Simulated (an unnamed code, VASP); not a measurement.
# TiNi3 (P6_3/mmc): VASP beside the unnamed code, part 2 of 2

Wanted: the spread between two codes on one cell, functional and k mesh. The two relaxations start from unlike cells of this crystal (the structure described is the unnamed code's start), so only their ends are compared.

VASP 6.6.1 and the unnamed code.

So far: The structure; VASP: relaxation of cell and atoms, PBEsol.

### 3. The unnamed code: relaxation of cell and atoms, PBEsol

Level of this step: the unnamed code beside VASP: Kohn-Sham DFT, plane waves, PBEsol (unnamed code).

The unnamed code runs on its default PAW (the set named soft_2) files.

Its own start cell and the same functional, mesh and smearing now go to the unnamed code.

The input, input.yaml:

```yaml
crystal:
  lattice:
    - [5.0536013, 0.0, 0.0]
    - [-2.5268006, 4.3765471, 0.0]
    - [0.0, 0.0, 8.231432]
  atoms:
    - { symbol: Ti, position: [0.66666667, 0.33333333, 0.75] }
    - { symbol: Ti, position: [0.33333333, 0.66666667, 0.25] }
    - { symbol: Ti, position: [0.0, 0.0, 0.5] }
    - { symbol: Ti, position: [0.0, 0.0, 0.0] }
    - { symbol: Ni, position: [0.5, 0.5, 0.0] }
    - { symbol: Ni, position: [0.5, 0.0, 0.5] }
    - { symbol: Ni, position: [0.82784922, 0.65569844, 0.25] }
    - { symbol: Ni, position: [0.17215078, 0.82784922, 0.75] }
    - { symbol: Ni, position: [0.65569844, 0.82784922, 0.75] }
    - { symbol: Ni, position: [0.34430156, 0.17215078, 0.25] }
    - { symbol: Ni, position: [0.82784922, 0.17215078, 0.25] }
    - { symbol: Ni, position: [0.17215078, 0.34430156, 0.75] }
    - { symbol: Ni, position: [0.0, 0.5, 0.0] }
    - { symbol: Ni, position: [0.0, 0.5, 0.5] }
    - { symbol: Ni, position: [0.5, 0.5, 0.5] }
    - { symbol: Ni, position: [0.5, 0.0, 0.0] }
basis:
  ecutwfc: 420
  xc_grid: 2
hamiltonian:
  xc: pbesol
kpoints:
  mp_grid: { grid: [9, 9, 5] }
scf:
  occupations: { method: fermi_dirac, width: 0.05 }
  max_iter: 150
output:
  forces: true
  stress: true
relax:
  f_tol: 0.01
  max_steps: 60
  cell: {}
checkpoint:
  write: "../pbesol.run"
  compress: false
  write_wavefunctions: false
  write_every: 100000
```

Command:

```console
> dft run input.yaml --threads 4 --pin off --max-ram 6594MiB --backend cpu --events-out ev --progress --plain --runs-dir out
```

Numbers of over 12 decimals in the logs are rounded to 6 here.

The log of the run:

```text
Engine: dft, x86_64-unknown-linux-gnu
Pseudopotentials: kind: paw
Pseudopotential: Ti, paw, valence charge 12, recommended cutoff 420 eV (normal), Ti.paw
Pseudopotential: Ni, paw, valence charge 18, recommended cutoff 420 eV (normal), Ni.paw
Functional definition: PBEsol
  exchange = pbesol_x
  correlation = pbesol_c
Crystal: 16 atoms, lattice volume = 182.057 Å³
Basis set: ecut = 420 eV, 3573 PW (Γ), exchange–correlation on 72×72×120 points (8 copies of the dense FFT grid, shifted against one another)
Bands: 159, of which v1, the nominal top of the filled ones, is band 132 counted from 1 (131 counted from 0)
Symmetry: 24 space group operations
Space group: P63/mmc (ITA 194), of the structure as read, at distance tolerance 5.7e-5 Å
k-points: 36 of 405
Non-local potential: Ti, projectors of the file, l = 0: 3, l = 1: 2, l = 2: 3, l = 3: 1
Non-local potential: Ni, projectors of the file, l = 0: 3, l = 1: 2, l = 2: 3, l = 3: 1
PAW form: soft (Blöchl's): semilocal exchange-correlation on the pseudo side does not see the compensation charge
PAW frozen core: Ti, regenerated for the run's functional, and the local potential with it (the file was generated under x = pbe(κ = 0.804, μ = 0.219515), c = pbe(β = 0.066725))
PAW frozen core: Ni, regenerated for the run's functional, and the local potential with it (the file was generated under x = pbe(κ = 0.804, μ = 0.219515), c = pbe(β = 0.066725))
PAW one-centre angular grid: Ti, 590 points (default); XC on 64 Gauss nodes
PAW one-centre angular grid: Ni, 590 points (default); XC on 64 Gauss nodes
Initial density: superposition of atomic densities (neutral atoms: chi_scale 0, normalization atom), corrected by the library's trained network
Initial wavefunctions: pseudopotential atomic-orbital guess
Functional: x = pbesol(κ = 0.804, μ = 0.123457), c = pbesol(β = 0.046)
SCF iter   1: F=—  HF=-79563.616823 eV  |F-HF|=—  |Δ(HF+E_count)|=         —  Δρ=2.31e-2  dr2=5.51e-1  ethr=1.77e-3  ⟨swp⟩=3.8  Hψ=15653  notcnv=0  defer=41
preconditioner: auto → Kerker (q_TF=auto, 2.903 Å⁻¹)  [metal: Δε(μ)=0.028 eV  Ē_g=9.379 eV  σ=0.050 eV  W_gap=0.14  n_scr=72 (ndim 8)  ℏωp=34.8 eV  f_vac=0.000  D(μ)=2.93/eV (n_scr^D=22)]
SCF iter   2: F=—  HF=-79563.531472 eV  |F-HF|=—  |Δ(HF+E_count)|=   8.54e-2  Δρ=4.26e-3  dr2=2.36e-2  ethr=2.09e-4  ⟨swp⟩=2.4  Hψ=10255  notcnv=0  defer=276
SCF iter   3: F=—  HF=-79563.527349 eV  |F-HF|=—  |Δ(HF+E_count)|=   4.12e-3  Δρ=1.48e-3  dr2=3.72e-3  ethr=8.94e-6  ⟨swp⟩=1.7  Hψ=7460  notcnv=0  defer=276
SCF iter   4: F=—  HF=-79563.526620 eV  |F-HF|=—  |Δ(HF+E_count)|=   7.29e-4  Δρ=3.31e-4  dr2=1.58e-4  ethr=1.41e-6  ⟨swp⟩=2.0  Hψ=7758  notcnv=0  defer=276
SCF iter   5: F=—  HF=-79563.526658 eV  |F-HF|=—  |Δ(HF+E_count)|=   3.80e-5  Δρ=7.23e-5  dr2=1.17e-5  ethr=5.97e-8  ⟨swp⟩=2.4  Hψ=8741  notcnv=0  defer=276
SCF iter   6: F=—  HF=-79563.526503 eV  |F-HF|=—  |Δ(HF+E_count)|=   1.55e-4  Δρ=3.44e-5  dr2=2.20e-6  ethr=4.43e-9  ⟨swp⟩=2.0  Hψ=7850  notcnv=0  defer=276
SCF iter   7: F=—  HF=-79563.526503 eV  |F-HF|=—  |Δ(HF+E_count)|=   1.04e-7  Δρ=1.59e-5  dr2=3.74e-7  ethr=8.33e-10  ⟨swp⟩=2.2  Hψ=7970  notcnv=0  defer=276
SCF iter   8: F=-79563.526503 eV  HF=-79563.526503 eV  |F-HF|=1.70e-8  |Δ(HF+E_count)|=   4.95e-8  Δρ=3.31e-6  dr2=1.59e-8  ethr=3.79e-11  ⟨swp⟩=4.1  Hψ=20103  notcnv=0
SCF 1 converged in 8 iterations: F = -79563.526503 eV  dr2 = 1.59e-8
  greatest PAW one-centre occupation: 1.001 electrons in one spin orbital (limit 2), on the Ni atom at site 13 (counted from 0), in its partial waves of l = 1
relax step   1: F+E_penalty+E_count = -79563.52650274 eV  Δ(F+E_penalty+E_count) = +0.000e0 eV  max|allowed force component| = 2.121e-2 eV/Å  Δτ_max = 0.0000 Å  P = -2.190 GPa  Ω = 182.057 Å³  (8 SCF iters, dr2 threshold 1.00e-7 eV, accepted)
[...]
relax step   2: F+E_penalty+E_count = -79563.53874863 eV  Δ(F+E_penalty+E_count) = -1.225e-2 eV  max|allowed force component| = 3.336e-3 eV/Å  Δτ_max = 0.0016 Å  P = -0.756 GPa  Ω = 180.809 Å³  energy of the carried Pulay correction = +3.600e-4 eV  (6 SCF iters, dr2 threshold 1.60e-6 eV, accepted)
[...]
relax step   3: F+E_penalty+E_count = -79563.54053209 eV  Δ(F+E_penalty+E_count) = -1.783e-3 eV  max|allowed force component| = 2.822e-3 eV/Å  Δτ_max = 0.0006 Å  P = +0.015 GPa  Ω = 180.158 Å³  energy of the carried Pulay correction = +5.489e-4 eV  (6 SCF iters, dr2 threshold 1.60e-6 eV, accepted)
[...]
relax step   4: F+E_penalty+E_count = -79563.54000761 eV  Δ(F+E_penalty+E_count) = +5.245e-4 eV  max|allowed force component| = 2.859e-3 eV/Å  Δτ_max = 0.0000 Å  P = +0.016 GPa  Ω = 180.158 Å³  stress off target by 3.37e-2 GPa  SCF on the basis re-selected at this cell (its energy is not comparable with the rows above)  (6 SCF iters)
basis re-selected at this cell: Δ(F+E_penalty+E_count) = +5.245e-4 eV, ΔP = +0.001 GPa vs the last step (what re-selecting the basis moved, of the pressure what is left beyond the Pulay correction that the steps carried, after the strain that the cell walked since its last selection, with what the two solves' SCF thresholds leave and, on support functions, any second-order correction that the steps lacked; it is no m [...]
SCF converged after 6 iterations
Free energy (F): -79563.540008 eV
Harris-Foulkes:  -79563.540008 eV  (|F-HF|=2.91e-11)
Internal energy: -79563.515214 eV  (E = F + TS)
E sigma→0 (E₀):  -79563.527611 eV
Entropy (-TS):   -0.024793 eV (-1.550 meV/atom)
Fermi energy:    18.676574 eV
--- Per-component energies (eV) ---
  E_band       = -3754.493494
  E_kinetic    = 4514.392246
  E_local      = -45362.417392  (includes V_loc(G=0)·N_el)
  E_nonlocal   = 7651.804333
  E_hartree    = 19104.465007
  E_xc         = -1416.623803
  E_vxc        = -1819.348456  (∫ρ·V_xc dr)
  E_paw        = -23219.078916  (= ΣΔE_a)
  E_vpaw       = -6947.861141  (= ΣTr[D̂ρ^β])
  E_aug_tail   = 0.006300  (compensation charges beyond the density's cutoff)
  E_ewald      = -40838.987993
  E_core_change = 2.925003  (= ΣΔE_core)
  E_smearing   = -0.024793  (= −TS)
  E_closure    = -0.000000  (closes the sum)
  Σ components = -79563.540008   (vs F -79563.540008, Δ=0.00e0)
--- Forces (eV/Å), atoms counted from 1 ---
  atom   1  Ti     0.00000000     0.00000000     0.00000000
  atom   2  Ti    -0.00000000    -0.00000000     0.00000000
  atom   3  Ti     0.00000000    -0.00000000     0.00000000
  atom   4  Ti     0.00000000    -0.00000000     0.00000000
  atom   5  Ni     0.00000000     0.00000000     0.00000000
  atom   6  Ni     0.00000000     0.00000000     0.00000000
  atom   7  Ni    -0.00000000    -0.00285935     0.00000000
  atom   8  Ni     0.00247627    -0.00142968     0.00000000
  atom   9  Ni    -0.00247627    -0.00142968     0.00000000
  atom  10  Ni     0.00247627     0.00142968     0.00000000
  atom  11  Ni    -0.00247627     0.00142968     0.00000000
  atom  12  Ni     0.00000000     0.00285935     0.00000000
  atom  13  Ni     0.00000000    -0.00000000     0.00000000
  atom  14  Ni     0.00000000     0.00000000     0.00000000
  atom  15  Ni     0.00000000     0.00000000     0.00000000
  atom  16  Ni     0.00000000     0.00000000     0.00000000
  max |Σ_I F_I| component: 1.04e-17 eV/Å
--- Stress (GPa, compression-positive) ---
        0.007626       0.000000       0.000000
        0.000000       0.007626       0.000000
        0.000000       0.000000       0.033748
  P = ⅓ Tr σ = 0.0163 GPa (0.163 kbar)
--- Relaxed structure (3 steps of the walk, 3 accepted, 1 SCFs on fresh bases) ---
  F+E_penalty+E_count = -79563.54000761 eV   max|allowed force component| = 2.859e-3 eV/Å   (the final SCF, on the basis selected at the relaxed cell)
  cell:  # Å, volume = 180.1578 Å³
    - [5.032952, -2.874955941257463e-8, 0.0]
    - [-2.516476, 4.358664, 0.0]
    - [0.0, 0.0, 8.212528]
  atoms:
    - { symbol: Ti, position: [0.666667, 0.333333, 0.750000] }
    - { symbol: Ti, position: [0.333333, 0.666667, 0.25] }
    - { symbol: Ti, position: [0, 0, 0.5] }
    - { symbol: Ti, position: [0, 0, 0] }
    - { symbol: Ni, position: [0.500000, 0.5, 0] }
    - { symbol: Ni, position: [0.5, 0, 0.5] }
    - { symbol: Ni, position: [0.828100, 0.656199, 0.25] }
    - { symbol: Ni, position: [0.171900, 0.828100, 0.750000] }
    - { symbol: Ni, position: [0.656199, 0.828100, 0.750000] }
    - { symbol: Ni, position: [0.343801, 0.171900, 0.25] }
    - { symbol: Ni, position: [0.828100, 0.171900, 0.25] }
    - { symbol: Ni, position: [0.171900, 0.343801, 0.750000] }
    - { symbol: Ni, position: [-2.7755575615628914e-17, 0.5, 0] }
    - { symbol: Ni, position: [-2.7755575615628914e-17, 0.5, 0.5] }
    - { symbol: Ni, position: [0.500000, 0.5, 0.5] }
    - { symbol: Ni, position: [0.5, 0, 0] }
```

Elapsed: 44 s, on 4 threads of Intel Xeon Platinum 8488C (Sapphire Rapids), shared host; peak memory 1.5 GiB.

The column dr2 measures how far the density is from self-consistency, as an energy; F and HF (Harris–Foulkes) agree once it is small.

### 4. Comparison

Known differences besides the potentials themselves: the data sets hold 264 valence electrons in the unnamed code (on its default PAW (the set named soft_2) files) and 168 in VASP; the cutoff is 420 eV in the unnamed code and 600 eV in VASP; the unnamed code makes its cores anew for this functional, VASP keeps those of its PBE data sets; the unnamed code adds a Pulay correction to the stress that steers its cell, VASP none. Total energies have different zeros and are not compared.

Both answers:

| quantity | unnamed code | VASP | difference |
| --- | --- | --- | --- |
| volume (Å³) | 180.16 | 180.02 | +0.08 % |
| edge a after relaxation, in the typed setting (Å) | 5.033 | 5.031 | +0.04 % |
| edge c after relaxation, in the typed setting (Å) | 8.213 | 8.213 | -0.01 % |

### 5. What came out

- difference in volume (relaxation of cell and atoms, PBEsol): 0.076 %

**Reading.** The difference in volume is 0.076 % (relaxation of cell and atoms, PBEsol), within the 1.2 % picked in this series as the mark of a large difference, as far as the stopping tolerances let one tell. The data sets hold unlike numbers of valence electrons (264 in the unnamed code and 168 in VASP), so part of the differences may come from the potentials. Such differences can come from data sets, numerical settings and the points named under the comparisons, not from the functional's error against experiment.

[Lines on the potential files, build, host, timing and source positions are cut from VASP's logs without a mark.]

[Logs are printed without paths, hosts, clocks, repeated set-up lines and the standing remarks that a program may print on its own settings, such as how far it seeks lower states.]

[Hosts, paths, dates, database ids (printed as entryN), source tags and the programs' standing remarks are cut or masked in the printed files.]

[VASP runs that did not converge can be left out without a line of their own.]
